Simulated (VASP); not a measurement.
NaLiZnS2, 10 atoms in the cell. The cell holds a slab with vacuum, 10 atoms: a = 3.982 Å, b = 3.982 Å, c = 26.653 Å, α = 90.00°, β = 90.00°, γ = 120.00°.  The cell isn't the ideal one: the (0 0 1) slab of NaLiZnS2, cut from the database cell, not relaxed.

- Program: VASP 6.6.1
- Task: work function
- Functional: PBE
- Potentials or basis: VASP PAW PBE potentials, release 64 (Na_pv, S, Li_sv, Zn)
- Cutoff: 520 eV
- k mesh: 8 × 8 × 1
- Occupations: gaussian, width 0.05 eV
- Spin: no spin polarisation
- Dipole correction: yes
- Further INCAR settings: ALGO = Normal; EDIFF = 1e-06

Potentials or basis: VASP PAW PBE potentials, release 64 (Na_pv, S, Li_sv, Zn).

Command:

```sh
$ cat potpaw_PBE.64/Na_pv/POTCAR potpaw_PBE.64/S/POTCAR potpaw_PBE.64/Li_sv/POTCAR potpaw_PBE.64/Zn/POTCAR > POTCAR
$ mpirun -np 1 vasp_std > vasp.out
```

Hardware: 1 thread of AMD EPYC 7R43 64-Core Processor (Zen 3), with other jobs on the host.

Q: How long does it take, and how much memory?

A: Run time: 6.8 min on 1 thread of AMD EPYC 7R43 64-Core Processor (Zen 3) (shared host), peak memory 0.42 GiB. Counts: scf iterations 26, k points 10.
